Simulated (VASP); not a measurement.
# ZnSb with r2SCAN: from relaxation to properties

How well does r2SCAN reproduce what experiment finds for ZnSb? The cell is relaxed first, and properties follow on it. The steps: full relaxation (r2SCAN), single point with fields (r2SCAN), band structure (r2SCAN), density of states (r2SCAN), optical spectrum (r2SCAN), volume scan with r2SCAN and fit for r2SCAN. Left out of this account: 1 further run (phonons: its modes failed a check). The start is a cell from a database of measured crystal structures.

Program: VASP 6.6.1. Level of theory: r2SCAN; plane waves and PAW (Zn, Sb). Results are calculated unless marked as measured.

Experimental background.

For ZnSb, orthorhombic ZnSb (polycrystalline powder, 300 K), “Thermal and Vibrational Properties of Thermoelectric ZnSb - Exploring the Origin of Low Thermal Conductivity” (2015, arxiv:1502.05901) gives, by powder XRD, Rietveld: lattice constant a (a at room temperature) 6.2055 ± 0.0002 Å; lattice constant b (b at room temperature) 7.746 ± 0.0002 Å; lattice constant c (c at room temperature) 8.1026 ± 0.0002 Å.

## (1) The structure

Before any relaxation, the start is as follows. It takes space group Pbca (No. 61, orthorhombic). Conventional cell: a = 6.218 Å, b = 7.741 Å, c = 8.115 Å, α = 90.00°, β = 90.00°, γ = 90.00°. Nearest to Zn lie 4 Sb at 2.64 to 2.94 Å and 1 Zn at 2.82 Å. Sb has 4 Zn at 2.64 to 2.94 Å and 1 Sb at 2.81 Å nearest. Farther neighbours are not listed.

As a file:

```cif
data_structure
_symmetry_space_group_name_H-M 'P 1'
_symmetry_Int_Tables_number 1
_cell_length_a 6.2180
_cell_length_b 7.7410
_cell_length_c 8.1150
_cell_angle_alpha 90.000
_cell_angle_beta 90.000
_cell_angle_gamma 90.000
_cell_volume 390.60
loop_
_atom_site_label
_atom_site_type_symbol
_atom_site_fract_x
_atom_site_fract_y
_atom_site_fract_z
_atom_site_occupancy
Zn1 Zn 0.45390 0.11150 0.86730 1
Zn2 Zn 0.04610 0.88850 0.36730 1
Zn3 Zn 0.95390 0.38850 0.13270 1
Zn4 Zn 0.54610 0.61150 0.63270 1
Zn5 Zn 0.54610 0.88850 0.13270 1
Zn6 Zn 0.95390 0.11150 0.63270 1
Zn7 Zn 0.04610 0.61150 0.86730 1
Zn8 Zn 0.45390 0.38850 0.36730 1
Sb9 Sb 0.14200 0.08410 0.10830 1
Sb10 Sb 0.35800 0.91590 0.60830 1
Sb11 Sb 0.64200 0.41590 0.89170 1
Sb12 Sb 0.85800 0.58410 0.39170 1
Sb13 Sb 0.85800 0.91590 0.89170 1
Sb14 Sb 0.64200 0.08410 0.39170 1
Sb15 Sb 0.35800 0.58410 0.10830 1
Sb16 Sb 0.14200 0.41590 0.60830 1
```

## (2) Full relaxation (r2SCAN)

The start need not lie at this functional's minimum. ISIF = 3 frees volume, shape and positions, and EDIFFG sets the threshold on forces and stress at which the search stops. r2SCAN adds the kinetic-energy density, costs more than a GGA and is run with LASPH.

File INCAR:

```
SYSTEM = ZnSb
PREC = Accurate
ENCUT = 400
EDIFF = 1E-06
NELM = 100
ISMEAR = 0
SIGMA = 0.05
LREAL = .FALSE.
ALGO = Normal
METAGGA = R2SCAN
LASPH = .TRUE.
NBANDS = 84
LORBIT = 11
LWAVE = .FALSE.
LCHARG = .FALSE.
KPAR = 4
NCORE = 2
IBRION = 2
NSW = 60
ISIF = 3
EDIFFG = -0.01
```

File POSCAR:

```
ZnSb
1.0
    6.2180000000      0.0000000000      0.0000000000
    0.0000000000      7.7410000000      0.0000000000
    0.0000000000      0.0000000000      8.1150000000
Zn Sb
8 8
Direct
    0.4539000000      0.1115000000      0.8673000000
    0.0461000000      0.8885000000      0.3673000000
    0.9539000000      0.3885000000      0.1327000000
    0.5461000000      0.6115000000      0.6327000000
    0.5461000000      0.8885000000      0.1327000000
    0.9539000000      0.1115000000      0.6327000000
    0.0461000000      0.6115000000      0.8673000000
    0.4539000000      0.3885000000      0.3673000000
    0.1420000000      0.0841000000      0.1083000000
    0.3580000000      0.9159000000      0.6083000000
    0.6420000000      0.4159000000      0.8917000000
    0.8580000000      0.5841000000      0.3917000000
    0.8580000000      0.9159000000      0.8917000000
    0.6420000000      0.0841000000      0.3917000000
    0.3580000000      0.5841000000      0.1083000000
    0.1420000000      0.4159000000      0.6083000000
```

File KPOINTS:

```
Automatic mesh
0
Gamma
4 3 3
0 0 0
```

Potentials, in the order of the species: Zn and Sb (PBE family, release 64).

Command:

```sh
> mpirun -np 8 vasp_std
```

The program printed:

```text
[banner, memory and clock lines left out]
running    8 mpi-ranks, on    1 nodes
 distrk:  each k-point on    2 cores,    4 groups
 distr:  one band on    2 cores,    1 groups

 POSCAR found type information on POSCAR ZnSb
 POSCAR found :  2 types and      16 ions
|                                                                             |
|               ----> ADVICE to this user running VASP <----                  |
|                                                                             |
|     You enforced a specific xc type in the INCAR file but a different       |
|     [... a line on the potential file left out ...]
|     I HOPE YOU KNOW WHAT YOU ARE DOING!                                     |
|                                                                             |

 LDA part: xc-table for (None), standard interpolation
 POSCAR, INCAR and KPOINTS ok, starting setup
 FFT: planning ... GRIDC
 FFT: planning ... GRID_SOFT
 FFT: planning ... GRID
 WAVECAR not read
 entering main loop
       N       E                     dE             d eps       ncg     rms          rms(c)
DAV:   1     0.644589375799E+03    0.64459E+03   -0.50634E+04  2016   0.150E+03
DAV:   2    -0.191534224471E+03   -0.83612E+03   -0.80992E+03  2040   0.372E+02
DAV:   3    -0.290629131488E+03   -0.99095E+02   -0.96056E+02  2180   0.129E+02
DAV:   4    -0.294894125462E+03   -0.42650E+01   -0.42215E+01  2300   0.260E+01
DAV:   5    -0.294948834495E+03   -0.54709E-01   -0.54633E-01  2336   0.272E+00    0.954E+00
DAV:   6    -0.277784679601E+03    0.17164E+02   -0.11505E+01  2400   0.333E+01    0.921E+00
DAV:   7    -0.277643421418E+03    0.14126E+00   -0.12932E+00  2320   0.841E+00    0.589E+00
DAV:   8    -0.277749440820E+03   -0.10602E+00   -0.61181E-01  2240   0.545E+00    0.135E+00
DAV:   9    -0.277736141312E+03    0.13300E-01   -0.14507E-01  2320   0.382E+00    0.354E-01
DAV:  10    -0.277737368902E+03   -0.12276E-02   -0.11521E-02  2128   0.506E-01    0.215E-01
DAV:  11    -0.277736936836E+03    0.43207E-03   -0.36228E-03  2580   0.451E-01    0.389E-02
DAV:  12    -0.277736974328E+03   -0.37492E-04   -0.57457E-04  2236   0.157E-01    0.402E-02
DAV:  13    -0.277736852120E+03    0.12221E-03   -0.10959E-04  2296   0.108E-01    0.198E-02
DAV:  14    -0.277736833079E+03    0.19041E-04   -0.33506E-05  2168   0.317E-02    0.966E-03
DAV:  15    -0.277736839985E+03   -0.69066E-05   -0.65880E-06  2188   0.246E-02    0.344E-03
DAV:  16    -0.277736844231E+03   -0.42462E-05   -0.67777E-07  1136   0.283E-03    0.111E-03
DAV:  17    -0.277736842559E+03    0.16729E-05   -0.19878E-07  1128   0.352E-03    0.996E-04
DAV:  18    -0.277736843692E+03   -0.11338E-05   -0.13666E-07  1124   0.383E-03    0.244E-04
DAV:  19    -0.277736843893E+03   -0.20089E-06   -0.42018E-08  1104   0.629E-04
   1 F= -.27773684E+03 E0= -.27773684E+03  d E =-.277737E+03
 curvature:   0.00 expect dE= 0.000E+00 dE for cont linesearch  0.000E+00
 trial: gam= 0.00000 g(F)=  0.357E-01 g(S)=  0.150E-02 ort = 0.000E+00 (trialstep = 0.100E+01)
 search vector abs. value=  0.372E-01
 bond charge predicted
       N       E                     dE             d eps       ncg     rms          rms(c)
DAV:   1    -0.277752818910E+03   -0.15975E-01   -0.65057E+00  2100   0.913E+00    0.502E-01
DAV:   2    -0.277767033510E+03   -0.14215E-01   -0.60779E-02  2240   0.141E+00    0.268E-01
DAV:   3    -0.277766331255E+03    0.70226E-03   -0.26712E-03  2192   0.280E-01    0.124E-01
DAV:   4    -0.277766191517E+03    0.13974E-03   -0.52850E-04  2200   0.121E-01    0.184E-02
DAV:   5    -0.277766207000E+03   -0.15483E-04   -0.13717E-04  2188   0.809E-02    0.132E-02
DAV:   6    -0.277766198410E+03    0.85900E-05   -0.59308E-06  2124   0.176E-02    0.796E-03
DAV:   7    -0.277766195416E+03    0.29943E-05   -0.94712E-07  1196   0.904E-03    0.955E-04
DAV:   8    -0.277766195439E+03   -0.23532E-07   -0.76271E-07  1092   0.597E-03
   2 F= -.27776620E+03 E0= -.27776620E+03  d E =-.293515E-01
[... from here on, the cycles between the ionic steps are left out ...]
   3 F= -.27777933E+03 E0= -.27777933E+03  d E =-.424863E-01
   4 F= -.27778038E+03 E0= -.27778038E+03  d E =-.435402E-01
   5 F= -.27779525E+03 E0= -.27779525E+03  d E =-.148676E-01
   6 F= -.27779872E+03 E0= -.27779872E+03  d E =-.183378E-01
   7 F= -.27779896E+03 E0= -.27779896E+03  d E =-.185806E-01
   8 F= -.27780931E+03 E0= -.27780931E+03  d E =-.103430E-01
   9 F= -.27781621E+03 E0= -.27781621E+03  d E =-.172447E-01
  10 F= -.27781658E+03 E0= -.27781658E+03  d E =-.176105E-01
  11 F= -.27781826E+03 E0= -.27781826E+03  d E =-.168291E-02
  12 F= -.27781872E+03 E0= -.27781872E+03  d E =-.214289E-02
  13 F= -.27782095E+03 E0= -.27782095E+03  d E =-.223409E-02
  14 F= -.27782108E+03 E0= -.27782108E+03  d E =-.236677E-02
  15 F= -.27782264E+03 E0= -.27782264E+03  d E =-.155479E-02
  16 F= -.27782496E+03 E0= -.27782496E+03  d E =-.387828E-02
  17 F= -.27782571E+03 E0= -.27782571E+03  d E =-.746716E-03
  18 F= -.27782631E+03 E0= -.27782631E+03  d E =-.134566E-02
  19 F= -.27782639E+03 E0= -.27782639E+03  d E =-.142871E-02
  20 F= -.27782655E+03 E0= -.27782655E+03  d E =-.158700E-02
  21 F= -.27782718E+03 E0= -.27782718E+03  d E =-.631168E-03
  22 F= -.27782810E+03 E0= -.27782810E+03  d E =-.154964E-02
  23 F= -.27782824E+03 E0= -.27782824E+03  d E =-.137601E-03
 trial-energy change:   -0.000138  1 .order   -0.000227   -0.000295   -0.000159
 step:   1.1173(harm=  1.1173)  dis= 0.00101  next Energy=  -277.828419 (dE=-0.319E-03)
 bond charge predicted
       N       E                     dE             d eps       ncg     rms          rms(c)
DAV:   1    -0.277829520186E+03   -0.12826E-02   -0.30197E-02  2472   0.122E+00    0.267E-01
DAV:   2    -0.277828273981E+03    0.12462E-02   -0.60626E-03  2332   0.799E-01    0.994E-02
DAV:   3    -0.277828209455E+03    0.64526E-04   -0.22283E-04  2180   0.688E-02    0.537E-02
DAV:   4    -0.277828207454E+03    0.20009E-05   -0.70835E-05  2148   0.365E-02    0.611E-03
DAV:   5    -0.277828212574E+03   -0.51196E-05   -0.14670E-05  2184   0.283E-02    0.568E-03
DAV:   6    -0.277828216581E+03   -0.40070E-05   -0.12399E-06  1100   0.448E-03    0.356E-03
DAV:   7    -0.277828222991E+03   -0.64102E-05   -0.67606E-07  1076   0.683E-03    0.107E-03
DAV:   8    -0.277828224500E+03   -0.15094E-05   -0.68168E-07  1020   0.531E-03    0.112E-03
DAV:   9    -0.277828224247E+03    0.25371E-06   -0.60804E-08  1020   0.117E-03
  24 F= -.27782822E+03 E0= -.27782822E+03  d E =-.124534E-03
 curvature:  -0.72 expect dE=-0.270E-04 dE for cont linesearch -0.128E-06
 trial: gam= 0.05918 g(F)=  0.327E-04 g(S)=  0.480E-05 ort = 0.114E-04 (trialstep = 0.637E+00)
 search vector abs. value=  0.414E-04
 reached required accuracy - stopping structural energy minimisation
```

Wall time 34 min (8 MPI ranks of Intel Xeon Platinum 8375C at 2.90GHz (Ice Lake), shared host); peak memory 2.6 GiB.

Lines that name or quote the potential files are left out of all logs, and their timing lines are given in words.

From OUTCAR (step 2):

```text
ion  position               nearest neighbor table
   1  0.454  0.111  0.867-  11 2.64  10 2.66   9 2.76   5 2.82  13 2.94
   2  0.046  0.889  0.367-  12 2.64   9 2.66  10 2.76   6 2.82  14 2.94
   3  0.954  0.389  0.133-   9 2.64  12 2.66  11 2.76   7 2.82  15 2.94
   4  0.546  0.611  0.633-  10 2.64  11 2.66  12 2.76   8 2.82  16 2.94
   5  0.546  0.889  0.133-  15 2.64  14 2.66  13 2.76   1 2.82   9 2.94
   6  0.954  0.111  0.633-  16 2.64  13 2.66  14 2.76   2 2.82  10 2.94
   7  0.046  0.611  0.867-  13 2.64  16 2.66  15 2.76   3 2.82  11 2.94
   8  0.454  0.389  0.367-  14 2.64  15 2.66  16 2.76   4 2.82  12 2.94
   9  0.142  0.084  0.108-   3 2.64   2 2.66   1 2.76  13 2.81   5 2.94
  10  0.358  0.916  0.608-   4 2.64   1 2.66   2 2.76  14 2.81   6 2.94
  11  0.642  0.416  0.892-   1 2.64   4 2.66   3 2.76  15 2.81   7 2.94
  12  0.858  0.584  0.392-   2 2.64   3 2.66   4 2.76  16 2.81   8 2.94
  13  0.858  0.916  0.892-   7 2.64   6 2.66   5 2.76   9 2.81   1 2.94
  14  0.642  0.084  0.392-   8 2.64   5 2.66   6 2.76  10 2.81   2 2.94
  15  0.358  0.584  0.108-   5 2.64   8 2.66   7 2.76  11 2.81   3 2.94
  16  0.142  0.416  0.608-   6 2.64   7 2.66   8 2.76  12 2.81   4 2.94

  LATTYP: Found a simple orthorhombic cell.
 ALAT       =     6.2180000000
 B/A-ratio  =     1.2449340624
 C/A-ratio  =     1.3050820199

 Subroutine GETGRP returns: Found  8 space group operations
 (whereof  2 operations were pure point group operations)

The static configuration has the point symmetry S_2 .
 The point group associated with its full space group is D_2h.

 Found     12 irreducible k-points:

   k-points           NKPTS =     12   k-points in BZ     NKDIM =     12   number of bands    NBANDS=     84

   dimension x,y,z NGX =    42 NGY =   50 NGZ =   54
   dimension x,y,z NGXF=    84 NGYF=  100 NGZF=  108

   ENCUT  =  400.0 eV  29.40 Ry    5.42 a.u.  10.14 12.62 13.23*2*pi/ulx,y,z

   NELECT =     136.0000    total number of electrons

 k-points in reciprocal lattice and weights: Automatic mesh
   0.00000000  0.00000000  0.00000000       0.028
   0.25000000  0.00000000  0.00000000       0.056
   0.50000000  0.00000000  0.00000000       0.028
   0.00000000  0.33333333  0.00000000       0.056
   0.25000000  0.33333333  0.00000000       0.111
   0.50000000  0.33333333  0.00000000       0.056
   0.00000000  0.00000000  0.33333333       0.056
   0.25000000  0.00000000  0.33333333       0.111
   0.50000000  0.00000000  0.33333333       0.056
   0.00000000  0.33333333  0.33333333       0.111
   0.25000000  0.33333333  0.33333333       0.222
   0.50000000  0.33333333  0.33333333       0.111

 average (electrostatic) potential at core
       1 -40.4168       2 -40.4168       3 -40.4168       4 -40.4168       5 -40.4168
       6 -40.4168       7 -40.4168       8 -40.4168       9 -92.7788      10 -92.7788
      11 -92.7788      12 -92.7788      13 -92.7788      14 -92.7788      15 -92.7788
      16 -92.7788

 E-fermi :   5.0443

 k-point     1 :       0.0000    0.0000    0.0000
  band No.  band energies     occupation
    ...
     64       3.1408      2.00000
     65       3.2931      2.00000
     66       3.7288      2.00000
     67       3.9565      2.00000
     68       4.0063      2.00000
     69       5.6241      0.00000
     70       6.2563      0.00000
     71       6.5050      0.00000
     72       6.8312      0.00000
     73       6.8479      0.00000
    ...

 k-point     2 :       0.2500    0.0000    0.0000
  band No.  band energies     occupation
    ...
     64       3.5741      2.00000
     65       3.8237      2.00000
     66       4.1916      2.00000
     67       4.2787      2.00000
     68       4.6014      2.00000
     69       5.7460      0.00000
     70       5.9676      0.00000
     71       6.4259      0.00000
     72       6.5926      0.00000
     73       6.6736      0.00000
    ...

 k-point     3 :       0.5000    0.0000    0.0000
  band No.  band energies     occupation
    ...
     64       3.7201      2.00000
     65       4.2771      2.00000
     66       4.2771      2.00000
     67       4.8303      2.00000
     68       4.8303      2.00000
     69       5.5302      0.00000
     70       5.5302      0.00000
     71       6.4792      0.00000
     72       6.4792      0.00000
     73       6.9694      0.00000
    ...

  Total       -0.0219606     -0.0286846     -0.0169126      0.0000000      0.0000000      0.0000000
  in kB       -0.0901162     -0.1177084     -0.0694016      0.0000000      0.0000000      0.0000000
  external PRESSURE =      -0.0924087 kB  Pullay stress =       0.0000000 kB

  energy-cutoff  :      400.00
  volume of cell :      390.44
      direct lattice vectors                 reciprocal lattice vectors
     6.216622471 -0.000000000  0.000000000     0.160859052  0.000000000  0.000000000
    -0.000000000  7.736701161  0.000000000     0.000000000  0.129254055  0.000000000
     0.000000000  0.000000000  8.117864358     0.000000000  0.000000000  0.123185108

 POSITION                                       TOTAL-FORCE (eV/Angst)
 -----------------------------------------------------------------------------------
      2.88198      0.81015      7.07480         0.005057     -0.006946     -0.002842
      0.22633      6.92656      3.01586        -0.005057      0.006946     -0.002842
      5.99029      3.05820      1.04307         0.005057      0.006946      0.002842
      3.33464      4.67850      5.10200        -0.005057     -0.006946      0.002842
      3.33464      6.92656      1.04307        -0.005057      0.006946      0.002842
      5.99029      0.81015      5.10200         0.005057     -0.006946      0.002842
      0.22633      4.67850      7.07480        -0.005057     -0.006946     -0.002842
      2.88198      3.05820      3.01586         0.005057      0.006946     -0.002842
      0.88471      0.64866      0.87869         0.000909     -0.001231     -0.000643
      2.22360      7.08804      4.93762        -0.000909      0.001231     -0.000643
      3.99302      3.21969      7.23917         0.000909      0.001231      0.000643
      5.33192      4.51701      3.18024        -0.000909     -0.001231      0.000643
      5.33192      7.08804      7.23917        -0.000909      0.001231      0.000643
      3.99302      0.64866      3.18024         0.000909     -0.001231      0.000643
      2.22360      4.51701      0.87869        -0.000909     -0.001231     -0.000643
      0.88471      3.21969      4.93762         0.000909      0.001231     -0.000643
 -----------------------------------------------------------------------------------
    total drift:                                0.000000      0.000000     -0.000000

  FREE ENERGIE OF THE ION-ELECTRON SYSTEM (eV)
  ---------------------------------------------------
  free  energy   TOTEN  =      -277.8282242466 eV

  energy  without entropy=     -277.8282242466  energy(sigma->0) =     -277.82822425

 reached required accuracy - stopping structural energy minimisation

 total charge
# of ion       s       p       d       tot
------------------------------------------
    1        0.586   0.406   9.750  10.741
    2        0.586   0.406   9.750  10.741
    3        0.586   0.406   9.750  10.741
    4        0.586   0.406   9.750  10.741
    5        0.586   0.406   9.750  10.741
    6        0.586   0.406   9.750  10.741
    7        0.586   0.406   9.750  10.741
    8        0.586   0.406   9.750  10.741
    9        1.121   1.308   0.031   2.460
   10        1.121   1.308   0.031   2.460
   11        1.121   1.308   0.031   2.460
   12        1.121   1.308   0.031   2.460
   13        1.121   1.308   0.031   2.460
   14        1.121   1.308   0.031   2.460
   15        1.121   1.308   0.031   2.460
   16        1.121   1.308   0.031   2.460
--------------------------------------------------
tot         13.653  13.712  78.247 105.612

[... 3 further parts left out ...]
```

The gap is read on the k-mesh alone, so it is an upper bound where the band edges lie off the mesh. The PAW data sets were made with PBE, which is usual practice but a small mismatch for other functionals. The run keeps the 8 symmetry operations of its start, so it cannot find a distortion of lower symmetry.

(Continued in part 2 of 6.)

[Lines on the potential files, build, host, timing and source positions are cut from VASP's logs without a mark.]

[Logs are printed without paths, hosts, clocks, repeated set-up lines and the standing remarks that a program may print on its own settings, such as how far it seeks lower states.]

[Hosts, paths, dates, database ids (printed as entryN), source tags and the programs' standing remarks are cut or masked in the printed files.]

[A measured line is paired with the nearest computed mode of its activity, which favours agreement.]

[In band tables of VASP the shares of atoms and orbitals are scaled to a sum of 1 inside the atoms' spheres.]
